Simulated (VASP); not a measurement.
# CrSBr: cell size against the level of theory, part 2 of 9

Aim: relax CrSBr with several functionals and dispersion schemes, and compare the cells. The start is a computed cell from the Materials Project.

VASP 6.6.1, plane waves and PAW; the level of theory is named at each step.

So far. Step 2 (Magnetic order: ferromagnetic): The run ends ferromagnetic with a largest moment of 3.12 μB, and the mesh shows a gap of 0.78 eV.

### 3. Magnetic order: antiferromagnetic within the cell

This step: LDA, DFT+U (Cr d 4 eV), spin-polarised from an antiferromagnetic start; plane waves and PAW (Cr_pv, S, Br) (VASP 6.6.1).

Next, a pattern with opposite moments.

Input file INCAR:

```
SYSTEM = CrSBr
PREC = Accurate
ENCUT = 400
EDIFF = 1E-06
NELM = 100
ISMEAR = -1
SIGMA = 0.05
LREAL = .FALSE.
ALGO = Normal
GGA = CA
NBANDS = 34
ISPIN = 2
MAGMOM = 3 -3 0 0 0 0
LDAU = .TRUE.
LDAUTYPE = 2
LDAUL = 2 -1 -1
LDAUU = 4 0 0
LDAUJ = 0 0 0
LDAUPRINT = 1
LASPH = .TRUE.
LMAXMIX = 4
LORBIT = 11
LWAVE = .FALSE.
LCHARG = .FALSE.
KPAR = 8
ISIF = 2
```

Input file POSCAR:

```
CrSBr
1.0
    3.5404561400      0.0000000000      0.0000000000
    0.0000000000      4.7554718500      0.0000000000
    0.0000000000      0.0000000000      8.3940423500
Cr S Br
2 2 2
Direct
    0.5000000000      0.0000000000      0.8787434000
    0.0000000000      0.5000000000      0.1212566000
    0.5000000000      0.5000000000      0.9295014300
    0.0000000000      0.0000000000      0.0704985700
    0.0000000000      0.0000000000      0.6659578600
    0.5000000000      0.5000000000      0.3340421400
```

Input file KPOINTS:

```
Automatic mesh
0
Gamma
6 5 3
0 0 0
```

PAW data sets: Cr_pv, S and Br (PBE family, release 64).

On the command line:

```console
> mpirun -np 8 vasp_std
```

Log:

```text
[banner, memory and clock lines left out]
running    8 mpi-ranks, on    1 nodes
 distrk:  each k-point on    1 cores,    8 groups
 distr:  one band on    1 cores,    1 groups

 POSCAR found type information on POSCAR CrS Br
 POSCAR found :  3 types and       6 ions
 [... a notice as in an earlier step ...]

 [... a notice as in an earlier step ...]

 LDA part: xc-table for (Slater(with rela. corr.)+CA(PZ))
 , standard interpolation
 POSCAR, INCAR and KPOINTS ok, starting setup
 FFT: planning ... GRIDC
 FFT: planning ... GRID_SOFT
 FFT: planning ... GRID
 WAVECAR not read
 entering main loop
       N       E                     dE             d eps       ncg     rms          rms(c)
DAV:   1     0.412000339969E+03    0.41200E+03   -0.22036E+04  3648   0.113E+03
DAV:   2     0.385423195687E+01   -0.40815E+03   -0.38822E+03  3588   0.323E+02
DAV:   3    -0.338989554486E+02   -0.37753E+02   -0.36920E+02  4030   0.973E+01
DAV:   4    -0.349320901082E+02   -0.10331E+01   -0.10295E+01  3904   0.161E+01
DAV:   5    -0.349575849085E+02   -0.25495E-01   -0.25485E-01  4542   0.256E+00    0.201E+01
DAV:   6    -0.347766771812E+02    0.18091E+00   -0.45629E+01  3670   0.540E+01    0.205E+01
DAV:   7    -0.333011867597E+02    0.14755E+01   -0.99073E+00  3818   0.378E+01    0.736E+00
DAV:   8    -0.334616689471E+02   -0.16048E+00   -0.11986E+00  3460   0.500E+00    0.405E+00
DAV:   9    -0.334560190410E+02    0.56499E-02   -0.13101E-01  4206   0.439E+00    0.109E+00
DAV:  10    -0.334633229987E+02   -0.73040E-02   -0.49646E-02  3684   0.157E+00    0.321E-01
DAV:  11    -0.334642879729E+02   -0.96497E-03   -0.15102E-03  4392   0.269E-01    0.157E-01
DAV:  12    -0.334644468498E+02   -0.15888E-03   -0.36091E-04  4016   0.168E-01    0.858E-02
DAV:  13    -0.334644795067E+02   -0.32657E-04   -0.11312E-04  3940   0.855E-02    0.418E-02
DAV:  14    -0.334644893829E+02   -0.98762E-05   -0.20425E-05  3758   0.338E-02    0.183E-02
DAV:  15    -0.334644908506E+02   -0.14677E-05   -0.33953E-06  3642   0.100E-02    0.908E-03
DAV:  16    -0.334644911154E+02   -0.26479E-06   -0.10185E-06  2366   0.103E-02
   1 F= -.33464491E+02 E0= -.33464483E+02  d E =-.164060E-04  mag=     0.0000
```

Run time: 11 s. Hardware: 8 MPI ranks of Intel Xeon 6975P-C (Granite Rapids), shared host; peak memory 2.2 GiB; 70 s of CPU time.

Parts of OUTCAR (step 3):

```text
 Found     24 irreducible k-points:

   k-points           NKPTS =     24   k-points in BZ     NKDIM =     24   number of bands    NBANDS=     34

   NELECT =      50.0000    total number of electrons

atom =   1  type =  1  l = 2

 onsite density matrix

spin component  1

  0.9230  0.0000  0.0000  0.0000  0.0000
  0.0000  0.9179  0.0000  0.0000  0.0000
  0.0000  0.0000  0.7850  0.0000 -0.2301
  0.0000  0.0000  0.0000  0.3982  0.0000
  0.0000  0.0000 -0.2301  0.0000  0.5266

spin component  2

  0.0346  0.0000  0.0000  0.0000  0.0000
  0.0000  0.0374  0.0000  0.0000  0.0000
  0.0000  0.0000  0.0729  0.0000  0.0634
  0.0000  0.0000  0.0000  0.2116  0.0000
  0.0000  0.0000  0.0634  0.0000  0.1526

 occupancies and eigenvectors

  o =  0.0346  v =  0.0000  0.0000  0.0000  0.0000  0.0000  1.0000  0.0000  0.0000  0.0000  0.0000      0.0000  0.0000  0.0000  0.0000  0.0000  0.0000  0.0000  0.0000  0.0000  0.0000
  o =  0.0374  v =  0.0000  0.0000  0.0000  0.0000  0.0000  0.0000  1.0000  0.0000  0.0000  0.0000      0.0000  0.0000  0.0000  0.0000  0.0000  0.0000  0.0000  0.0000  0.0000  0.0000
  o =  0.0378  v =  0.0000  0.0000  0.0000  0.0000  0.0000  0.0000  0.0000 -0.8752  0.0000  0.4837      0.0000  0.0000  0.0000  0.0000  0.0000  0.0000  0.0000  0.0000  0.0000  0.0000
  o =  0.1876  v =  0.0000  0.0000  0.0000  0.0000  0.0000  0.0000  0.0000 -0.4837  0.0000 -0.8752      0.0000  0.0000  0.0000  0.0000  0.0000  0.0000  0.0000  0.0000  0.0000  0.0000
  o =  0.2116  v =  0.0000  0.0000  0.0000  0.0000  0.0000  0.0000  0.0000  0.0000 -1.0000  0.0000      0.0000  0.0000  0.0000  0.0000  0.0000  0.0000  0.0000  0.0000  0.0000  0.0000
  o =  0.3919  v =  0.0000  0.0000 -0.5052  0.0000 -0.8630  0.0000  0.0000  0.0000  0.0000  0.0000      0.0000  0.0000  0.0000  0.0000  0.0000  0.0000  0.0000  0.0000  0.0000  0.0000
  o =  0.3982  v =  0.0000  0.0000  0.0000  1.0000  0.0000  0.0000  0.0000  0.0000  0.0000  0.0000      0.0000  0.0000  0.0000  0.0000  0.0000  0.0000  0.0000  0.0000  0.0000  0.0000
  o =  0.9179  v =  0.0000  1.0000  0.0000  0.0000  0.0000  0.0000  0.0000  0.0000  0.0000  0.0000      0.0000  0.0000  0.0000  0.0000  0.0000  0.0000  0.0000  0.0000  0.0000  0.0000
  o =  0.9197  v =  0.0000  0.0000 -0.8630  0.0000  0.5052  0.0000  0.0000  0.0000  0.0000  0.0000      0.0000  0.0000  0.0000  0.0000  0.0000  0.0000  0.0000  0.0000  0.0000  0.0000
  o =  0.9230  v =  1.0000  0.0000  0.0000  0.0000  0.0000  0.0000  0.0000  0.0000  0.0000  0.0000      0.0000  0.0000  0.0000  0.0000  0.0000  0.0000  0.0000  0.0000  0.0000  0.0000

atom =   2  type =  1  l = 2

 onsite density matrix

spin component  1

spin component  2

 occupancies and eigenvectors

  o =  0.0346  v =  1.0000  0.0000  0.0000  0.0000  0.0000  0.0000  0.0000  0.0000  0.0000  0.0000      0.0000  0.0000  0.0000  0.0000  0.0000  0.0000  0.0000  0.0000  0.0000  0.0000
  o =  0.0374  v =  0.0000  1.0000  0.0000  0.0000  0.0000  0.0000  0.0000  0.0000  0.0000  0.0000      0.0000  0.0000  0.0000  0.0000  0.0000  0.0000  0.0000  0.0000  0.0000  0.0000
  o =  0.0378  v =  0.0000  0.0000 -0.8752  0.0000  0.4837  0.0000  0.0000  0.0000  0.0000  0.0000      0.0000  0.0000  0.0000  0.0000  0.0000  0.0000  0.0000  0.0000  0.0000  0.0000
  o =  0.1876  v =  0.0000  0.0000 -0.4837  0.0000 -0.8752  0.0000  0.0000  0.0000  0.0000  0.0000      0.0000  0.0000  0.0000  0.0000  0.0000  0.0000  0.0000  0.0000  0.0000  0.0000
  o =  0.2116  v =  0.0000  0.0000  0.0000 -1.0000  0.0000  0.0000  0.0000  0.0000  0.0000  0.0000      0.0000  0.0000  0.0000  0.0000  0.0000  0.0000  0.0000  0.0000  0.0000  0.0000
  o =  0.3919  v =  0.0000  0.0000  0.0000  0.0000  0.0000  0.0000  0.0000 -0.5052  0.0000 -0.8630      0.0000  0.0000  0.0000  0.0000  0.0000  0.0000  0.0000  0.0000  0.0000  0.0000
  o =  0.3982  v =  0.0000  0.0000  0.0000  0.0000  0.0000  0.0000  0.0000  0.0000  1.0000  0.0000      0.0000  0.0000  0.0000  0.0000  0.0000  0.0000  0.0000  0.0000  0.0000  0.0000
  o =  0.9179  v =  0.0000  0.0000  0.0000  0.0000  0.0000  0.0000  1.0000  0.0000  0.0000  0.0000      0.0000  0.0000  0.0000  0.0000  0.0000  0.0000  0.0000  0.0000  0.0000  0.0000
  o =  0.9197  v =  0.0000  0.0000  0.0000  0.0000  0.0000  0.0000  0.0000 -0.8630  0.0000  0.5052      0.0000  0.0000  0.0000  0.0000  0.0000  0.0000  0.0000  0.0000  0.0000  0.0000
  o =  0.9230  v =  0.0000  0.0000  0.0000  0.0000  0.0000  1.0000  0.0000  0.0000  0.0000  0.0000      0.0000  0.0000  0.0000  0.0000  0.0000  0.0000  0.0000  0.0000  0.0000  0.0000

 E-fermi :   2.6023

 spin component 1
 k-point     1 :       0.0000    0.0000    0.0000
  band No.  band energies     occupation
    ...
     21       0.6790      1.00000
     22       1.2842      1.00000
     23       1.6190      1.00000
     24       2.1258      0.99993
     25       2.2115      0.99960
     26       3.0720      0.00008
     27       4.5928      0.00000
     28       4.8917      0.00000
     29       5.4322      0.00000
     30       5.4576      0.00000
    ...

 k-point     2 :       0.1667    0.0000    0.0000
  band No.  band energies     occupation
    ...
     21       0.4491      1.00000
     22       1.1607      1.00000
     23       1.4210      1.00000
     24       1.6167      1.00000
     25       2.0423      0.99999
     26       3.1536      0.00002
     27       4.1486      0.00000
     28       5.3549      0.00000
     29       5.3745      0.00000
     30       5.5275      0.00000
    ...

 k-point     3 :       0.3333    0.0000    0.0000
  band No.  band energies     occupation
    ...
     21       0.6734      1.00000
     22       0.8971      1.00000
     23       0.8977      1.00000
     24       1.1156      1.00000
     25       1.7031      1.00000
     26       3.1241      0.00003
     27       4.2145      0.00000
     28       5.3334      0.00000
     29       5.4506      0.00000
     30       5.4612      0.00000
    ...

 k-point     4 :       0.5000    0.0000    0.0000
  band No.  band energies     occupation
    ...
     21       0.5165      1.00000
     22       0.5781      1.00000
     23       0.6578      1.00000
     24       1.0082      1.00000
     25       1.5000      1.00000
     26       3.0803      0.00007
     27       4.4617      0.00000
     28       5.2349      0.00000
     29       5.3380      0.00000
     30       5.3681      0.00000
    ...

  Total       -2.0990465     -1.1488305     -1.7036134      0.0000000      0.0000000      0.0000000
  in kB      -23.7962575    -13.0239444    -19.3133516      0.0000000      0.0000000      0.0000000
  external PRESSURE =     -18.7111845 kB  Pullay stress =       0.0000000 kB

 POSITION                                       TOTAL-FORCE (eV/Angst)
 -----------------------------------------------------------------------------------
      1.77023      0.00000      7.37621         0.000000      0.000000     -0.202867
      0.00000      2.37774      1.01783         0.000000      0.000000      0.202867
      1.77023      2.37774      7.80227         0.000000      0.000000      0.023335
      0.00000      0.00000      0.59177         0.000000      0.000000     -0.023335
      0.00000      0.00000      5.59008         0.000000      0.000000      0.179881
      1.77023      2.37774      2.80396         0.000000      0.000000     -0.179881
 -----------------------------------------------------------------------------------
    total drift:                                0.000000      0.000000      0.000000

  FREE ENERGIE OF THE ION-ELECTRON SYSTEM (eV)
  ---------------------------------------------------
  free  energy   TOTEN  =       -33.4644911154 eV

  energy  without entropy=      -33.4644747093  energy(sigma->0) =      -33.46448291

 total charge
# of ion       s       p       d       tot
------------------------------------------
    1        0.265   6.281   4.034  10.580
    2        0.265   6.281   4.034  10.580
    3        1.320   2.402   0.000   3.723
    4        1.320   2.402   0.000   3.723
    5        1.606   3.211   0.019   4.836
    6        1.606   3.211   0.019   4.836
--------------------------------------------------
tot          6.383  23.788   8.107  38.278

 magnetization (x)
# of ion       s       p       d       tot
------------------------------------------
    1        0.016   0.020   3.034   3.069
    2       -0.016  -0.020  -3.034  -3.069
    3       -0.002   0.029   0.000   0.027
    4        0.002  -0.029   0.000  -0.027
    5       -0.001  -0.040   0.004  -0.036
    6        0.001   0.040  -0.004   0.036
--------------------------------------------------
tot          0.000   0.000  -0.000  -0.000

[... 8 parts as in an earlier step ...]

[... 4 further parts left out ...]
```

Numbers from this step:

| Item | Value |
| --- | --- |
| bands | 34 |
| free energy (TOTEN) | -33.46 eV |
| Fermi energy | 2.602 eV |
| pressure | -1.871 GPa |
| conduction bottom at k | 0, 0, 0.3333 |
| gap on the k-mesh | 0.8504 eV |
| least direct gap on the k-mesh | 0.8605 eV |

Spin moment in the PAW sphere by atom:

```tsv
atom	spin moment in the PAW sphere (μB)
Cr1	3.07
Cr2	-3.07
S3	0.03
S4	-0.03
Br5	-0.04
Br6	0.04
```

Force by atom:

```tsv
atom	x (eV/Å)	y (eV/Å)	z (eV/Å)	size
Cr1	0.000	0.000	-0.203	0.203
Cr2	0.000	0.000	0.203	0.203
S3	0.000	0.000	0.023	0.023
S4	0.000	0.000	-0.023	0.023
Br5	0.000	0.000	0.180	0.180
Br6	0.000	0.000	-0.180	0.180
```

The energy lies +17.7 meV an atom from the first pattern. The run ends antiferromagnetic with a largest moment of 3.07 μB, and the mesh shows a gap of 0.85 eV.

[end of part 2 of 9]

[Lines on the potential files, build, host, timing and source positions are cut from VASP's logs without a mark.]

[Logs are printed without paths, hosts, clocks, repeated set-up lines and the standing remarks that a program may print on its own settings, such as how far it seeks lower states.]

[Hosts, paths, dates, database ids (printed as entryN), source tags and the programs' standing remarks are cut or masked in the printed files.]

[A measured line is paired with the nearest computed mode of its activity, which favours agreement.]

[In band tables of VASP the shares of atoms and orbitals are scaled to a sum of 1 inside the atoms' spheres.]
